# The Pt–Pt distance in platinum: four papers and eight levels of theory

Platinum is a close-packed metal in which every atom has twelve equal neighbours, so one distance fixes the whole crystal. The same distance is the yardstick for platinum catalysts: alloying and strain are read from how far a Pt–Pt bond departs from it. Four papers [1–4] measured it, on foils, on a bulk reference and on small particles.

| quantity | paper | description | value | conditions | method and sample |
| --- | --- | --- | --- | --- | --- |
| Pt–Pt nearest-neighbour distance (Å) | [1] | Pt-Pt nearest neighbour | 2.77 | – | Pt L3-edge EXAFS fit; Pt foil reference |
|  | [2] | Pt-Pt nearest neighbour | ≈2.77 | – | EXAFS at Pt L3-edge; Pt foil reference; similar value for Pt nanosheets |
|  | [3] | Pt-Pt nearest neighbour, first peak of T(r) | 2.77 | – | high-energy XRD, total correlation function; bulk Pt reference |
|  | [4] | Pt-Pt first shell, EXAFS | 2.77 ± 0.01 | 4 K | EXAFS at Pt L3 edge; carbon-supported Pt nanoparticles, about 2 nm |
|  | [4] | Pt-Pt nearest neighbour, PDF | 2.76 | – | X-ray pair distribution function refinement; carbon-supported Pt nanoparticles, about 2 nm |

The values differ by 0.01 Å, which is one unit of the last printed figure. Three of the papers have bulk platinum as a reference and agree on 2.77 Å. They don't all use one method: [1] and [2] used X-ray absorption, while [3] took the first peak of a correlation function from high-energy diffraction. The value in [2] is approximate and covers both a foil and sputtered nanosheets.

X-ray absorption has a trap here. The raw Fourier transform of a foil spectrum in [3] has its main peak at 2.63 Å, because the scattering phase has not been corrected, and that paper says so. The 2.77 Å of [2] is therefore, as we read it, a corrected distance and not a raw peak position.

The only lower value, 2.76 Å, comes from the particles of about 2 nm in [4]. Small particles can contract: [3] cites a lattice constant for 10 nm platinum particles that is 0.3 % below the bulk one it cites. Yet X-ray absorption on the particles of [4] gave 2.77 ± 0.01 Å, and the nanosheets of [2] show no contraction at the precision given. Temperature doesn't explain the difference within [4] either. The absorption data were taken at 4 K, so a warmer diffraction measurement should give the longer distance, not the shorter.

A calibration error is also too small. On a silicon standard, the diffraction method of [4] fell short by about 0.02 % before correction, against the 0.4 % at issue. That paper mentions possible microstrain, defects and surface effects in its particles, and judges its two methods to agree well. For nearest neighbours they do, within the stated error. At the third shell, though, the two methods give 4.78 and 4.80 ± 0.01 Å, which hints at an offset. For nickel, however, the same two methods give 3.54 and 3.51 ± 0.01 Å at the second shell, a difference of the opposite sign, so scatter beyond the stated error is as likely as a real offset.

Composition matters more than any of this. Pt–Pt distances of 2.69 and 2.72 Å in the alloy sheets of [2], and a mean metal–metal distance of 2.75 Å in the Pd–Pt particles of [3], are left out of the table because they don't belong to pure platinum. The second- and third-neighbour distances in [3] and [4] are left out of it too, since in an ideal crystal the first distance fixes them.

The fair target for an ideal crystal is the bulk value, corrected for the motion of the nuclei. If the bulk samples were near room temperature, thermal expansion accounts for roughly 0.2 % (recalled for platinum) and zero-point motion for perhaps another 0.1 % or less (a rough estimate). Taking both from 2.77 Å leaves about 2.76 Å for static nuclei, uncertain by some 0.01 Å through rounding and the rough corrections. That this equals the particle value is a coincidence, not support for it. The bulk lattice constant cited in [3] corresponds to 2.775 Å and would put the target about 0.005 Å higher, which is within that uncertainty.

The calculations were made with VASP 6.6.1 and relaxed the cell with static nuclei. LDA tends to bind solids too tightly and PBE too loosely. PBEsol and AM05 were designed with solids in mind, and RPBE with adsorption energies. D3(BJ) adds a pairwise dispersion attraction to PBE, and r2SCAN also uses the kinetic-energy density of the electrons. The single runs took from 3 s to 2.6 min of CPU time on shared and unlike processors.

| quantity | measured range | level | computed | place |
| --- | --- | --- | --- | --- |
| Pt–Pt nearest-neighbour distance (Å) | 2.76 to 2.77 | PBE, coarse k mesh, 300 eV | 2.800 | +0.030 (+1.1 %) |
|  |  | LDA | 2.755 | −0.005 (−0.2 %) |
|  |  | PBE | 2.805 | +0.035 (+1.3 %) |
|  |  | PBEsol | 2.769 | inside |
|  |  | AM05 | 2.762 | inside |
|  |  | RPBE | 2.821 | +0.051 (+1.8 %) |
|  |  | PBE+D3(BJ) | 2.776 | +0.006 (+0.2 %) |
|  |  | r2SCAN | 2.788 | +0.018 (+0.6 %) |

Range: measured and cited values, without nominal or rough ones where firmer ones exist. Place: inside the range, or computed less its nearer end; for a wide or divided range, computed less its lower / upper end.

Settings of the self-consistent runs (cutoff, k mesh or basis, occupations): PBE, coarse k mesh, 300 eV: 300 eV, 8×8×8, methfessel-paxton 0.1 eV; LDA / PBE / PBE+D3(BJ) / PBEsol / r2SCAN / RPBE / AM05: 600 eV, 16×16×16, methfessel-paxton 0.1 eV.

PBEsol and AM05 fall inside the measured range. PBEsol also rounds to the bulk value, whereas AM05 is inside only because the range reaches down to the particle value; it is 0.008 Å below the bulk measurements. LDA lies just under the range and PBE+D3(BJ) just over it, both by less than the spread. The correction for nuclear motion favours AM05 and LDA and counts against PBE+D3(BJ), but it is too rough to rank these four levels.

The other three functionals are too long by more than the spread. The excess over the upper end is 0.018 Å for r2SCAN, 0.035 Å for PBE and 0.051 Å for RPBE. Nuclear motion can't excuse them, since removing it lowers the target and widens each miss. Spin–orbit coupling is absent from the calculations; its effect on this distance is, as we recall, of the order of 0.1 %, too little to account for PBE or RPBE.

Nor are the numerical settings to blame. PBE with half the cutoff and half the mesh density in each direction gives 2.800 Å instead of 2.805 Å. That shift is a small part of PBE's miss, though it is about as large as the margins by which LDA and PBE+D3(BJ) leave the range. Those two levels used the finer settings, where the remaining error should be smaller. All levels but LDA share a frozen core made with PBE, which adds a small uncertainty for the functionals other than PBE. What remains is mainly the functional, and too weak a bond is the known tendency of PBE and RPBE in heavy metals.

Adding D3(BJ) to PBE shortens the distance by 0.029 Å and removes most of the excess. Whether this is real dispersion is less clear. Mobile electrons screen such forces in a metal, so part of the gain may be one error offsetting another.

The PBEsol run shows how such a number is obtained.

Input:

```
=== INCAR ===
  ALGO = Normal
  EDIFF = 1E-7
  EDIFFG = -0.005
  ENCUT = 600
  GGA = PS
  IBRION = 2
  ISIF = 3
  ISMEAR = 1
  LASPH = True
  LCHARG = False
  LREAL = False
  LWAVE = False
  NELM = 80
  NSW = 90
  PREC = Accurate
  SIGMA = 0.1
=== KPOINTS ===
k-points
0
Gamma
  16 16 16
=== POSCAR ===
Pt
1.0
   -0.0000000000      1.9579378774      1.9579378774
    1.9579378774      0.0000000000      1.9579378774
    1.9579378774      1.9579378774      0.0000000000
  Pt
     1
Direct
     0.0000000000000000    0.0000000000000000    0.0000000000000000
=== PAW datasets ===
Pt (PBE set)
[the cell comes from an earlier relaxation]
```

Command:

```
mpirun -np 1 vasp_std > vasp.out
```

What it prints ([...] marks what is left out):

```
--- OSZICAR ---
N       E                     dE             d eps       ncg     rms          rms(c)
[...]
DAV:  11    -0.696191326509E+01   -0.13137E-06   -0.43277E-08  2028   0.217E-03    0.121E-03
DAV:  12    -0.696191328091E+01   -0.15818E-07   -0.30625E-09  1397   0.489E-04
   1 F= -.69619133E+01 E0= -.69616507E+01  d E =-.696191E+01
--- OUTCAR ---
 Subroutine INISYM returns: Found 48 space group operations
 Found    145 irreducible k-points:
   k-points           NKPTS =    145   k-points in BZ     NKDIM =    145   number of bands    NBANDS=      9
[...]
  in kB        0.0162892      0.0162892      0.0162892     -0.0000000      0.0000000      0.0000000
  external PRESSURE =       0.0162892 kB  Pullay stress =       0.0000000 kB
[...]
 VOLUME and BASIS-vectors are now :
  energy-cutoff  :      600.00
  volume of cell :       15.01
      direct lattice vectors                 reciprocal lattice vectors
     0.000000000  1.957937877  1.957937877    -0.255370717  0.255370717  0.255370717
     1.957937877  0.000000000  1.957937877     0.255370717 -0.255370717  0.255370717
     1.957937877  1.957937877  0.000000000     0.255370717  0.255370717 -0.255370717
[...]
 POSITION                                       TOTAL-FORCE (eV/Angst)
      0.00000      0.00000      0.00000        -0.000000      0.000000      0.000000
[...]
  FREE ENERGIE OF THE ION-ELECTRON SYSTEM (eV)
  free  energy   TOTEN  =        -6.9619132809 eV
  energy  without entropy=       -6.9611255605  energy(sigma->0) =       -6.96165071
[...]
 reached required accuracy - stopping structural energy minimisation
[...]
```

The run used 7 s of wall time (6.8 s of CPU time) on 1 MPI rank of Intel Xeon 6975P-C (Granite Rapids), shared host; peak memory 0.16 GiB.

`GGA = PS` selects PBEsol, and `ISIF = 3` lets the cell relax along with the atoms. The run starts from an already relaxed cell and stops after one step, with a remaining pressure of 0.016 kB, negligible in so stiff a metal. The nearest neighbour sits at the end of a lattice vector with two components of 1.958 Å, whose length is the tabled 2.769 Å.

For catalysis, the size of the PBE error is what matters. It is 1.3 % of the bond, while [2] finds with PBE that compressive strains of 1 and 2 % noticeably change hydrogen adsorption on its Pt–Ni–Nb twin model. A PBE platinum surface built at the measured lattice constant would thus start out compressed by a comparable amount. Built from a cell relaxed with the same functional, as the models in [2] were, it starts without that artificial strain, although its bonds are longer than those in the foil. The surfaces in [1] were computed with PBE plus a D3 correction. For its pure platinum surface, used for hydrogen dissociation, the mismatch should be smaller, as the D3(BJ) row suggests; its other surfaces are copper, with or without a single platinum atom, and these runs don't test that metal.

Not tabled: 1 with no like computed quantity.

Sources:

[1] "Platinum–copper single atom alloy catalysts with high performance towards glycerol hydrogenolysis" (2019, doi:10.1038/s41467-019-13685-2)  
[2] "Turing structuring with multiple nanotwins to engineer efficient and stable catalysts for hydrogen evolution reaction" (2023, doi:10.1038/s41467-023-40972-w)  
[3] "Hydrogen storage and stability properties of Pd–Pt solid-solution nanoparticles revealed via atomic and electronic structure" (2017, doi:10.1038/s41598-017-14494-7)  
[4] "Total scattering measurements at the Australian Synchrotron Powder Diffraction beamline: capabilities and limitations" (2023, doi:10.1107/S1600577522011614)

1 further measured value of the paper is not compared: no like quantity was computed, the conditions lie outside the computed range, the units could not be converted, or the value follows from others.
